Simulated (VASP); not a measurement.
# MgTl (P1) in VASP: a series of runs, part 2 of 2

VASP 6.6.1. Earlier steps stand in the parts before.

### 4 Single point, r2SCAN

The input, POSCAR:

```
MgTl
1.0
    7.2560000000      0.0000000000      0.0000000000
    0.0000000000      3.6280000000      0.0000000000
    0.0000000000      0.0000000000      3.6280000000
Mg Tl
2 2
Direct
    0.0115825524      0.0023470232     -0.0803153252
    0.4859217200      0.0399404631     -0.0018122933
    0.2524309537      0.4945297685      0.4925121279
    0.7478659041      0.5004412900      0.5172544101
```

The input, INCAR.step1:

```
SYSTEM = MgTl
PREC = Accurate
ENCUT = 520
ISMEAR = -1
SIGMA = 0.08
LREAL = .False.
LASPH = .True.
NELM = 100
NBANDS = 23
GGA = PE
ALGO = Normal
EDIFF = 1E-4
LWAVE = .True.
LCHARG = .False.
```

The input, INCAR.step2:

```
SYSTEM = MgTl
PREC = Accurate
ENCUT = 520
EDIFF = 1E-6
ISMEAR = -1
SIGMA = 0.08
LREAL = .False.
LASPH = .True.
NELM = 100
ALGO = Normal
ISIF = 2
LWAVE = .False.
LCHARG = .True.
METAGGA = R2SCAN
LMIXTAU = .True.
LELF = .True.
LVHAR = .True.
NBANDS = 23
ISTART = 1
```

The input, KPOINTS:

```
Automatic mesh
0
Gamma
  3 5 5
  0 0 0
```

Potentials or basis: VASP PAW PBE potentials, release 64 (Mg, Tl_d).

The run is started by

```sh
$ cat potpaw_PBE.64/Mg/POTCAR potpaw_PBE.64/Tl_d/POTCAR > POTCAR
$ cp INCAR.step1 INCAR
$ mpirun -np 1 vasp_std > vasp.out
$ cp INCAR.step2 INCAR
$ mpirun -np 1 vasp_std > vasp.out
```

OUTCAR:

```text
SYSTEM = MgTl
   PREC = Accurate
   ENCUT = 520
   EDIFF = 1E-6
   ISMEAR = -1
   LREAL = .False.
   LASPH = .True.
   NELM = 100
   ISIF = 2
   METAGGA = R2SCAN
   ISTART = 1

 ion  position               nearest neighbor table
   1  0.012  0.002  0.920-   3 2.94   3 2.97   4 3.01   4 3.02   3 3.25   3 3.28   4 3.41   4 3.42
                             2 3.46
   2  0.486  0.040  0.998-   3 2.97   3 2.99   4 3.07   4 3.15   3 3.16   3 3.19   4 3.24   4 3.32
                             1 3.46
   3  0.252  0.495  0.493-   1 2.94   2 2.97   1 2.97   2 2.99   2 3.16   2 3.19   1 3.25   1 3.28
                             4 3.60   4 3.66
   4  0.748  0.500  0.517-   1 3.01   1 3.02   2 3.07   2 3.15   2 3.24   2 3.32   1 3.41   1 3.42
                             3 3.60   3 3.66

  LATTYP: Found a simple tetragonal cell.
 ALAT       =     3.6280000000
 C/A-ratio  =     2.0000000000

  Lattice vectors:

 A1 = (   0.0000000000,   3.6280000000,   0.0000000000)
 A2 = (   0.0000000000,   0.0000000000,   3.6280000000)
 A3 = (   7.2560000000,   0.0000000000,   0.0000000000)

Analysis of symmetry for initial positions (statically):
=====================================================================
 Subroutine PRICEL returns:
 Original cell was already a primitive cell.

 Routine SETGRP: Setting up the symmetry group for a
 simple tetragonal supercell.

 Subroutine GETGRP returns: Found  1 space group operations
 (whereof  1 operations were pure point group operations)
 out of a pool of 16 trial point group operations.

The static configuration has the point symmetry C_1 .

Analysis of symmetry for dynamics (positions and initial velocities):
=====================================================================
 Subroutine PRICEL returns:
 Original cell was already a primitive cell.

 Routine SETGRP: Setting up the symmetry group for a
 simple tetragonal supercell.

[... 125 lines left out ...]
   IALGO  =     38    algorithm
   IMIX   =      4    mixing-type and parameters
     AMIX     =   0.40;   BMIX     =  1.00
     AMIX_MAG =   1.60;   BMIX_MAG =  1.00
  volume/ion in A,a.u.               =      23.88       161.13
  Fermi-wavevector in a.u.,A,eV,Ry     =   1.112853  2.102988 16.850037  1.238443
  Thomas-Fermi vector in A             =   2.249432
   LORBIT       =      0    0 simple, 1 ext, 2 COOP (PROOUT), +10 PAW based schemes
   METAGGA = R2SCAN    functional components
   LHFCALC =     F    Hartree Fock is set to
   AEXX    =    0.0000 exact exchange contribution
   IVDW    =     0    specifies the selected vdW correction
   LEPSILON=     F    determine dielectric tensor
   LRPA    =     F    only Hartree local field effects (RPA)
 non-spin polarized calculation
  energy-cutoff  :      520.00
  volume of cell :       95.51
 maximum number of plane-waves:      2599
 NGX is ok and might be reduce to    54
   NGX = 27   NGY = 13   NGZ = 13

 number of electron      29.9999999 magnetization

 Free energy of the ion-electron system (eV)
  ---------------------------------------------------
  ext. energy  EPLUGINS =         0.00000000
  ---------------------------------------------------
  free energy    TOTEN  =      -114.62842346 eV

  energy without entropy =     -114.59613844  energy(sigma->0) =     -114.61228095

 E-fermi :   5.7540     XC(G=0): -10.5182

 val. band max:        5.7490899574   @ k =   0.3333   0.0000   0.2000
 cond. band min:       5.7895650727   @ k =   0.3333   0.2000   0.0000
 fundamental gap:      0.0404751153
 Fermi energy:         5.7539872671

 k-point     1 :       0.0000    0.0000    0.0000
  band No.  band energies     occupation
      1      -6.7617      2.00000
      2      -6.7538      2.00000
      3      -6.6669      2.00000
      4      -6.5333      2.00000
      5      -6.5225      2.00000
      6      -6.4732      2.00000
[... 613 lines left out ...]
     22      12.3736      0.00000
     23      12.6090      0.00000

 [... further k-points ...]

------------------------ aborting loop because EDIFF is reached ----------------------------------------

  FORCE on cell =-STRESS in cart. coord.  units (eV):
  Direction    XX          YY          ZZ          XY          YZ          ZX
  --------------------------------------------------------------------------------------
  -------------------------------------------------------------------------------------
  Total        0.0004605      0.7732785      0.6566638     -0.1034871     -0.0568627     -0.1879222
  in kB        0.0077251     12.9722313     11.0159472     -1.7360604     -0.9539081     -3.1525120
  external PRESSURE =       7.9986346 kB  Pullay stress =       0.0000000 kB

 VOLUME and BASIS-vectors are now :
 -----------------------------------------------------------------------------
  energy-cutoff  :      520.00
  volume of cell :       95.51
      direct lattice vectors                 reciprocal lattice vectors
     7.256000000  0.000000000  0.000000000     0.137816979  0.000000000  0.000000000
     0.000000000  3.628000000  0.000000000     0.000000000  0.275633958  0.000000000
     0.000000000  0.000000000  3.628000000     0.000000000  0.000000000  0.275633958

 POSITION                                       TOTAL-FORCE (eV/Angst)
 -----------------------------------------------------------------------------------
      0.08404      0.00852      3.33662        -0.117919     -0.065884      0.464737
      3.52585      0.14490      3.62142         0.196644     -0.279818      0.074138
      1.83164      1.79415      1.78683        -0.022475      0.229666     -0.275883
      5.42652      1.81560      1.87660        -0.056250      0.116036     -0.262993
 -----------------------------------------------------------------------------------
    total drift:                               -0.000123     -0.000576      0.000039

  FREE ENERGIE OF THE ION-ELECTRON SYSTEM (eV)
  ---------------------------------------------------
  free  energy   TOTEN  =      -114.6284234628 eV

  energy  without entropy=     -114.5961384405  energy(sigma->0) =     -114.61228095
```

It took 1.9 min on 1 thread of Intel Xeon 6975P-C (Granite Rapids), shared host; peak memory 0.25 GiB.

Results:

```yaml
Free_energy: -114.6284 eV
Pressure: 0.8 GPa
Largest_force: 0.484 eV/Å
Band_gap_on_the_k_mesh: none (metal or under the smearing width)
```

Forces in eV/Å, atoms in the order of the input:
```
Mg  -0.118 -0.066  0.465
Mg   0.197 -0.280  0.074
Tl  -0.022  0.230 -0.276
Tl  -0.056  0.116 -0.263
```

Levels at points of the mesh, in eV from the Fermi level:
```
           k point  band 11  band 12  band 13  band 14  band 15  band 16  band 17  band 18  band 19  band 20
(0.00, 0.00, 0.00)   -10.36    -7.96    -5.34     2.38     2.40     2.44     3.85     4.76     4.80     5.33
```

Caveat: the PAW data sets were made with another functional, which shifts forces and pressure a little. The run has no spin-orbit coupling, so splittings on Tl are missing.
